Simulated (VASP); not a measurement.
# LiRh (P-6m2) in VASP: further runs

Runs on LiRh. Level: PBEsol. Tasks: single point.

Program: VASP 6.6.1. These are calculated values, not measurements. Logs are shortened: lines on timing, memory, paths and dates and some standing lists are left out, and cuts for length are marked.

## (1) The cell of the first run

It takes space group P-6m2 (No. 187, hexagonal). The conventional cell has a = 2.731 Å, b = 2.731 Å, c = 4.222 Å, α = 90.00°, β = 90.00°, γ = 120.00°. Within 3.5 Å of Li (site symmetry -6m2) lie 6 Rh at 2.63 Å and 6 Li at 2.73 Å. Rh (site symmetry -6m2) has 6 Li at 2.63 Å and 6 Rh at 2.73 Å within 3.5 Å.

## (2) Single point, PBEsol (biaxial strain in the a-b plane: +4.0 %)

Input file INCAR:

```
  PREC = Accurate
  ENCUT = 520
  EDIFF = 1E-7
  ISMEAR = 0
  SIGMA = 0.1
  LREAL = F
  LASPH = T
  NELM = 60
  ALGO = Normal
  ISIF = 2
  LWAVE = F
  LCHARG = T
  GGA = PS
  LELF = T
  LVHAR = T
  NBANDS = 16
```

Input file KPOINTS:

```
regular mesh
0
Gamma
  18 18 10
```

Input file POSCAR:

```
LiRh
1.0
    2.7306837480      0.0000000000      0.0000000000
   -1.3653418740      2.3648414955      0.0000000000
    0.0000000000      0.0000000000      4.2221721057
Li Rh
1 1
Direct
    0.0000000000      0.0000000000      0.5000000000
    0.6666666667      0.3333333333      0.0000000000
```

Potentials or basis: VASP PAW PBE potentials, release 64 (Li_sv, Rh_pv).

Run with:

```
$ cat potpaw_PBE.64/Li_sv/POTCAR potpaw_PBE.64/Rh_pv/POTCAR > POTCAR
$ mpirun -np 1 vasp_std > vasp.out
```

OUTCAR:

```text
PREC = Accurate
   ENCUT = 520
   EDIFF = 1E-7
   ISMEAR = 0
   LREAL = F
   LASPH = T
   NELM = 60
   ISIF = 2
   GGA = PS

 ion  position               nearest neighbor table
   1  0.000  0.000  0.500-   2 2.63   2 2.63   2 2.63   2 2.63   2 2.63   2 2.63
   2  0.667  0.333  0.000-   1 2.63   1 2.63   1 2.63   1 2.63   1 2.63   1 2.63

  LATTYP: Found a hexagonal cell.
 ALAT       =     2.7306837480
 C/A-ratio  =     1.5461959331

  Lattice vectors:

 A1 = (   2.7306837480,   0.0000000000,   0.0000000000)
 A2 = (  -1.3653418740,   2.3648414955,   0.0000000000)
 A3 = (   0.0000000000,   0.0000000000,   4.2221721057)

Analysis of symmetry for initial positions (statically):
=====================================================================
 Subroutine PRICEL returns:
 Original cell was already a primitive cell.

 Routine SETGRP: Setting up the symmetry group for a
 hexagonal supercell.

 Subroutine GETGRP returns: Found 12 space group operations
 (whereof 12 operations were pure point group operations)
 out of a pool of 24 trial point group operations.

The static configuration has the point symmetry D_3h.

Analysis of symmetry for dynamics (positions and initial velocities):
=====================================================================
 Subroutine PRICEL returns:
 Original cell was already a primitive cell.

 Routine SETGRP: Setting up the symmetry group for a
 hexagonal supercell.

 Subroutine GETGRP returns: Found 12 space group operations
 (whereof 12 operations were pure point group operations)
 out of a pool of 24 trial point group operations.

The dynamic configuration has the point symmetry D_3h.

 Subroutine INISYM returns: Found 12 space group operations
 (whereof 12 operations are pure point group operations),
 and found     1 'primitive' translations

----------------------------------------------------------------------------------------

                                     Primitive cell

  volume of cell :      27.2652

  direct lattice vectors                    reciprocal lattice vectors
     2.730683748  0.000000000  0.000000000     0.366208647  0.211430661  0.000000000
    -1.365341874  2.364841495  0.000000000     0.000000000  0.422861322  0.000000000
     0.000000000  0.000000000  4.222172106     0.000000000  0.000000000  0.236844917

  length of vectors
     2.730683748  2.730683748  4.222172106     0.422861322  0.422861322  0.236844917

  position of ions in fractional coordinates (direct lattice)
     0.000000000  0.000000000  0.500000000
     0.666666667  0.333333333  0.000000000

  ion indices of the primitive-cell ions
   primitive index   ion index
                 1           1
                 2           2

----------------------------------------------------------------------------------------

 KPOINTS: regular mesh

Automatic generation of k-mesh.
 Grid dimensions read from file:
 generate k-points for:   18   18   10

 Generating k-lattice:

  Cartesian coordinates                     Fractional coordinates (reciprocal lattice)
     0.020344925  0.011746148  0.000000000     0.055555556  0.000000000  0.000000000
     0.000000000  0.023492296  0.000000000     0.000000000  0.055555556  0.000000000
     0.000000000  0.000000000  0.023684492     0.000000000  0.000000000  0.100000000

  Length of vectors
     0.023492296  0.023492296  0.023684492

  Shift w.r.t. Gamma in fractional coordinates (k-lattice)
     0.000000000  0.000000000  0.000000000

 Subroutine IBZKPT returns following result:
 ===========================================

 Found    222 irreducible k-points:

 Following reciprocal coordinates:
            Coordinates               Weight
  0.000000  0.000000  0.000000      1.000000
  0.055556 -0.000000  0.000000      6.000000
  0.111111 -0.000000  0.000000      6.000000
  0.166667 -0.000000  0.000000      6.000000
  0.222222 -0.000000  0.000000      6.000000
  0.277778  0.000000  0.000000      6.000000
[... 16 lines left out ...]
  0.333333  0.111111  0.000000     12.000000
  0.388889  0.111111  0.000000     12.000000
 [... further k-points ...]
   k-points           NKPTS =    222   k-points in BZ     NKDIM =    222   number of bands    NBANDS=     16
   number of dos      NEDOS =    301   number of ions     NIONS =      2
   total plane-waves  NPLWV =  12800
   dimension x,y,z NGX =    20 NGY =   20 NGZ =   32
   dimension x,y,z NGXF=    40 NGYF=   40 NGZF=   64
   ions per type =               1   1
   NGX,Y,Z   is equivalent  to a cutoff of  12.18, 12.18, 12.60 a.u.
   NGXF,Y,Z  is equivalent  to a cutoff of  24.35, 24.35, 25.20 a.u.
 SYSTEM =  unknown system
   PREC   = accura    normal or accurate (medium, high low for compatibility)
   ISTART =      0    job   : 0-new  1-cont  2-samecut
   ICHARG =      2    charge: 1-file 2-atom 10-const
   ISPIN  =      1    spin polarized calculation?
   LNONCOLLINEAR =      F non collinear calculations
   LSORBIT =      F    spin-orbit coupling
   LASPH  =      T    aspherical Exc in radial PAW
   ENCUT  =  520.0 eV  38.22 Ry    6.18 a.u.   5.08  5.08  7.85*2*pi/ulx,y,z
   NELM   =     60;   NELMIN=  2; NELMDL= -5     # of ELM steps
   EDIFF  = 0.1E-06   stopping-criterion for ELM
   LREAL  =      F    real-space projection
   EDIFFG = 0.1E-05   stopping-criterion for IOM
   NSW    =      0    number of steps for IOM
   IBRION =     -1    ionic relax: 0-MD 1-quasi-New 2-CG
   NFREE  =      0    steps in history (QN), initial steepest desc. (CG)
   ISIF   =      2    stress and relaxation
   ISYM   =      2    0-nonsym 1-usesym 2-fastsym
   POTIM  = 0.5000    time-step for ionic-motion
   TEBEG  =    0.0;   TEEND  =   0.0 temperature during run
   PSTRESS=    0.0 pullay stress
   NELECT =      18.0000    total number of electrons
   NUPDOWN=      -1.0000    fix difference up-down
   EMIN   =  10.00;   EMAX   =-10.00  energy-range for DOS
   EFERMI =   0.00;   METHOD = LEGACY
   ISMEAR =     0;   SIGMA  =   0.10  broadening in eV -4-tet -1-fermi 0-gaus
   EFERMI_NEDOS =   21; number of points for ismear=-14 and -15
   IALGO  =     38    algorithm
   IMIX   =      4    mixing-type and parameters
     AMIX     =   0.40;   BMIX     =  1.00
     AMIX_MAG =   1.60;   BMIX_MAG =  1.00
  volume/ion in A,a.u.               =      13.63        92.00
  Fermi-wavevector in a.u.,A,eV,Ry     =   1.425485  2.693775 27.647126  2.032006
  Thomas-Fermi vector in A             =   2.545864
   LORBIT       =      0    0 simple, 1 ext, 2 COOP (PROOUT), +10 PAW based schemes
   GGA     = PS    functional components
   LHFCALC =     F    Hartree Fock is set to
   AEXX    =    0.0000 exact exchange contribution
   IVDW    =     0    specifies the selected vdW correction
   LEPSILON=     F    determine dielectric tensor
   LRPA    =     F    only Hartree local field effects (RPA)
 non-spin polarized calculation
 Gauss-broadening in eV      SIGMA  =   0.10
  energy-cutoff  :      520.00
  volume of cell :       27.27
 maximum number of plane-waves:       747
   NGX = 11   NGY = 11   NGZ = 15

 number of electron      17.9999994 magnetization

 Free energy of the ion-electron system (eV)
  ---------------------------------------------------
  ext. energy  EPLUGINS =         0.00000000
  ---------------------------------------------------
  free energy    TOTEN  =       -10.28421709 eV

  energy without entropy =      -10.27680829  energy(sigma->0) =      -10.28051269

 E-fermi :   5.9486     XC(G=0): -11.2559

 val. band max:        5.9469126514   @ k =   0.1667   0.0556   0.2000
 cond. band min:       5.9491817061   @ k =   0.2222  -0.0000   0.1000
 fundamental gap:      0.0022690547
 Fermi energy:         5.9485904587

 k-point     1 :       0.0000    0.0000    0.0000
  band No.  band energies     occupation
      1     -39.5669      2.00000
      2     -39.5669      2.00000
      3     -39.4617      2.00000
      4     -38.2824      2.00000
      5       0.3622      2.00000
      6       2.7920      2.00000
[... 8 lines left out ...]
     15      23.4817      0.00000
     16      27.2051      0.00000

 k-point     2 :       0.0556   -0.0000    0.0000
  band No.  band energies     occupation
      1     -39.5819      2.00000
      2     -39.5704      2.00000
      3     -39.4597      2.00000
      4     -38.2808      2.00000
      5       0.4655      2.00000
      6       2.8307      2.00000
[... 8 lines left out ...]
     15      23.5179      0.00000
     16      27.0294      0.00000

 k-point     3 :       0.1111   -0.0000    0.0000
  band No.  band energies     occupation
      1     -39.6249      2.00000
      2     -39.5807      2.00000
      3     -39.4538      2.00000
      4     -38.2763      2.00000
      5       0.7621      2.00000
      6       2.9407      2.00000
[... 8 lines left out ...]
     15      23.8540      0.00000
     16      26.8856      0.00000

 k-point     4 :       0.1667   -0.0000    0.0000
  band No.  band energies     occupation
      1     -39.6903      2.00000
      2     -39.5963      2.00000
      3     -39.4448      2.00000
      4     -38.2695      2.00000
      5       1.2039      2.00000
      6       3.0834      2.00000
[... 8 lines left out ...]
     15      24.2481      0.00000
     16      25.2773      0.00000

 k-point     5 :       0.2222   -0.0000    0.0000
  band No.  band energies     occupation
      1     -39.7698      2.00000
      2     -39.6154      2.00000
      3     -39.4338      2.00000
      4     -38.2611      2.00000
      5       1.6710      2.00000
      6       3.1542      2.00000
[... 8 lines left out ...]
     15      23.7607      0.00000
     16      24.4569      0.00000

 k-point     6 :       0.2778    0.0000    0.0000
  band No.  band energies     occupation
      1     -39.8537      2.00000
      2     -39.6356      2.00000
      3     -39.4220      2.00000
      4     -38.2523      2.00000
      5       1.9330      2.00000
      6       3.2636      2.00000
[... 8 lines left out ...]
     15      22.3620      0.00000
     16      24.1788      0.00000

 k-point     7 :       0.3333    0.0000    0.0000
  band No.  band energies     occupation
      1     -39.9317      2.00000
      2     -39.6546      2.00000
      3     -39.4109      2.00000
      4     -38.2442      2.00000
      5       1.9055      2.00000
      6       3.3265      2.00000
[... 8 lines left out ...]
     15      21.0893      0.00000
     16      23.1863      0.00000

 k-point     8 :       0.3889   -0.0000    0.0000
  band No.  band energies     occupation
      1     -39.9948      2.00000
      2     -39.6700      2.00000
      3     -39.4019      2.00000
      4     -38.2376      2.00000
      5       1.7759      2.00000
      6       3.0691      2.00000
[... 8 lines left out ...]
     15      19.9731      0.00000
     16      21.9094      0.00000

 k-point     9 :       0.4444   -0.0000    0.0000
  band No.  band energies     occupation
      1     -40.0358      2.00000
      2     -39.6801      2.00000
      3     -39.3960      2.00000
      4     -38.2333      2.00000
      5       1.6692      2.00000
      6       2.9130      2.00000
[... 8 lines left out ...]
     15      19.1194      0.00000
     16      20.8971      0.00000
[... 172 lines left out ...]
 k-point    19 :       0.1111    0.1111    0.0000
  band No.  band energies     occupation
      1     -39.7211      2.00000
      2     -39.6101      2.00000
      3     -39.4399      2.00000
      4     -38.2657      2.00000
      5       1.4748      2.00000
      6       3.2081      2.00000
[... 8 lines left out ...]
     15      24.6959      0.00000
     16      24.9940      0.00000

 k-point    20 :       0.1667    0.1111    0.0000
  band No.  band energies     occupation
      1     -39.7900      2.00000
      2     -39.6337      2.00000
      3     -39.4295      2.00000
      4     -38.2579      2.00000
      5       1.9787      2.00000
      6       3.2565      2.00000
[... 8 lines left out ...]
     15      23.4805      0.00000
     16      25.3730      0.00000

 k-point    21 :       0.2222    0.1111    0.0000
  band No.  band energies     occupation
      1     -39.8624      2.00000
      2     -39.6591      2.00000
      3     -39.4184      2.00000
      4     -38.2497      2.00000
      5       2.3090      2.00000
      6       3.2782      2.00000
[... 8 lines left out ...]
     15      22.2858      0.00000
     16      24.9824      0.00000

 k-point    22 :       0.2778    0.1111    0.0000
  band No.  band energies     occupation
      1     -39.9298      2.00000
      2     -39.6830      2.00000
      3     -39.4080      2.00000
      4     -38.2420      2.00000
      5       2.2677      2.00000
      6       3.3611      2.00000
[... 8 lines left out ...]
     15      21.1333      0.00000
     16      23.6846      0.00000

 k-point    23 :       0.3333    0.1111    0.0000
  band No.  band energies     occupation
      1     -39.9842      2.00000
      2     -39.7026      2.00000
      3     -39.3995      2.00000
      4     -38.2357      2.00000
      5       2.1160      2.00000
      6       3.1514      2.00000
[... 8 lines left out ...]
     15      20.0615      0.00000
     16      22.2840      0.00000

 k-point    24 :       0.3889    0.1111    0.0000
  band No.  band energies     occupation
      1     -40.0196      2.00000
      2     -39.7153      2.00000
      3     -39.3939      2.00000
      4     -38.2316      2.00000
      5       2.0000      2.00000
      6       3.0244      2.00000
[... 8 lines left out ...]
     15      19.1897      0.00000
     16      21.2533      0.00000

 [... further k-points ...]

------------------------ aborting loop because EDIFF is reached ----------------------------------------

  FORCE on cell =-STRESS in cart. coord.  units (eV):
  Direction    XX          YY          ZZ          XY          YZ          ZX
  --------------------------------------------------------------------------------------
  -------------------------------------------------------------------------------------
  Total       -2.2192392     -2.2192392      0.3118301      0.0000000      0.0000000      0.0000000
  in kB     -130.4083273   -130.4083273     18.3239588      0.0000000      0.0000000      0.0000000
  external PRESSURE =     -80.8308986 kB  Pullay stress =       0.0000000 kB

 VOLUME and BASIS-vectors are now :
 -----------------------------------------------------------------------------
  energy-cutoff  :      520.00
  volume of cell :       27.27
      direct lattice vectors                 reciprocal lattice vectors
     2.730683748  0.000000000  0.000000000     0.366208647  0.211430661  0.000000000
    -1.365341874  2.364841495  0.000000000     0.000000000  0.422861322  0.000000000
     0.000000000  0.000000000  4.222172106     0.000000000  0.000000000  0.236844917

 POSITION                                       TOTAL-FORCE (eV/Angst)
 -----------------------------------------------------------------------------------
      0.00000      0.00000      2.11109         0.000000      0.000000      0.000000
      1.36534      0.78828      0.00000        -0.000000     -0.000000      0.000000
 -----------------------------------------------------------------------------------
    total drift:                                0.000000     -0.000000      0.000000

  FREE ENERGIE OF THE ION-ELECTRON SYSTEM (eV)
  ---------------------------------------------------
  free  energy   TOTEN  =       -10.2842170941 eV

  energy  without entropy=      -10.2768082889  energy(sigma->0) =      -10.28051269
```

Wall time 70 s (1 thread of Intel Xeon 8259CL, shared host); peak memory 0.21 GiB.

Results:

```yaml
Free_energy: -10.2842 eV
Band_gap_on_the_k_mesh: zero (bands 9 and 10 overlap by 1.58 eV)
```

Levels at points of the mesh, in eV from the Fermi level:
| k point | band 7 | band 8 | band 9 | band 10 | band 11 | band 12 |
| --- | --- | --- | --- | --- | --- | --- |
| (0.00, 0.00, 0.00) | -1.83 | -1.83 | 0.27 | 0.27 | 1.46 | 8.34 |
| (0.50, 0.00, 0.00) | -1.84 | -0.34 | 1.35 | 1.49 | 4.86 | 8.41 |
| (0.00, 0.00, 0.50) | -1.82 | -1.82 | -1.60 | 0.22 | 0.22 | 13.07 |
| (0.50, 0.00, 0.50) | -0.48 | -0.46 | 1.35 | 2.07 | 2.34 | 7.87 |

Caveat: the cell differs from its parent crystal (biaxial strain in the a-b plane: +4.0 %); the cutoff is under 1.25 times the usual one of these potentials, so pressure, stress and relaxed cells hold a basis-set (Pulay) error; the PAW data sets were made with another functional, which shifts forces and pressure a little.

## (3) Single point, PBEsol (biaxial strain in the a-b plane: +4.0 %, then relaxed in part)

Input file INCAR:

```
SYSTEM = LiRh
ALGO = Normal ; EDIFF = 1E-6
ENCUT = 520 ; GGA = PS
ISIF = 2 ; ISMEAR = 0
LASPH = .TRUE. ; LCHARG = .FALSE.
LREAL = .FALSE. ; LWAVE = .FALSE.
NBANDS = 16 ; NELM = 60
PREC = Accurate ; SIGMA = 0.1
```

Input file KPOINTS:

```
k-points
0
G
  18 18 10
  0 0 0
```

POSCAR, as its differences from that of step 2:

```diff
@@ -4,3 +4,3 @@
    -1.3653418740      2.3648414955      0.0000000000
-    0.0000000000      0.0000000000      4.2221721057
+    0.0000000000      0.0000000000      4.2706828542
 Li Rh
```

Potentials or basis: VASP PAW PBE potentials, release 64 (Li_sv, Rh_pv).

Run with:

```
$ cat potpaw_PBE.64/Li_sv/POTCAR potpaw_PBE.64/Rh_pv/POTCAR > POTCAR
$ mpirun -np 1 vasp_std > vasp.out
```

Wall time 61 s (1 thread of Intel Xeon 8259CL, shared host); peak memory 0.21 GiB.

The run converged. Its results:

| Property | Result |
| --- | --- |
| Free energy | -10.2864 eV |
| Band gap on the k mesh | zero (bands 9 and 10 overlap by 1.57 eV) |

Levels at points of the mesh, in eV from the Fermi level:
```tsv
k point	band 6	band 7	band 8	band 9	band 10	band 11	band 12	band 13
(0.00, 0.00, 0.00)	-3.16	-1.83	-1.83	0.27	0.27	1.33	8.06	17.29
(0.50, 0.00, 0.00)	-3.09	-1.81	-0.34	1.34	1.49	4.80	8.27	10.19
(0.00, 0.00, 0.50)	-1.90	-1.82	-1.82	-1.65	0.22	0.22	12.77	15.30
(0.50, 0.00, 0.50)	-3.30	-0.51	-0.45	1.34	2.04	2.33	7.81	8.57
```

Caveat: the cell differs from its parent crystal (biaxial strain in the a-b plane: +4.0 %, then relaxed in part); the cutoff is under 1.25 times the usual one of these potentials, so pressure, stress and relaxed cells hold a basis-set (Pulay) error; the PAW data sets were made with another functional, which shifts forces and pressure a little.
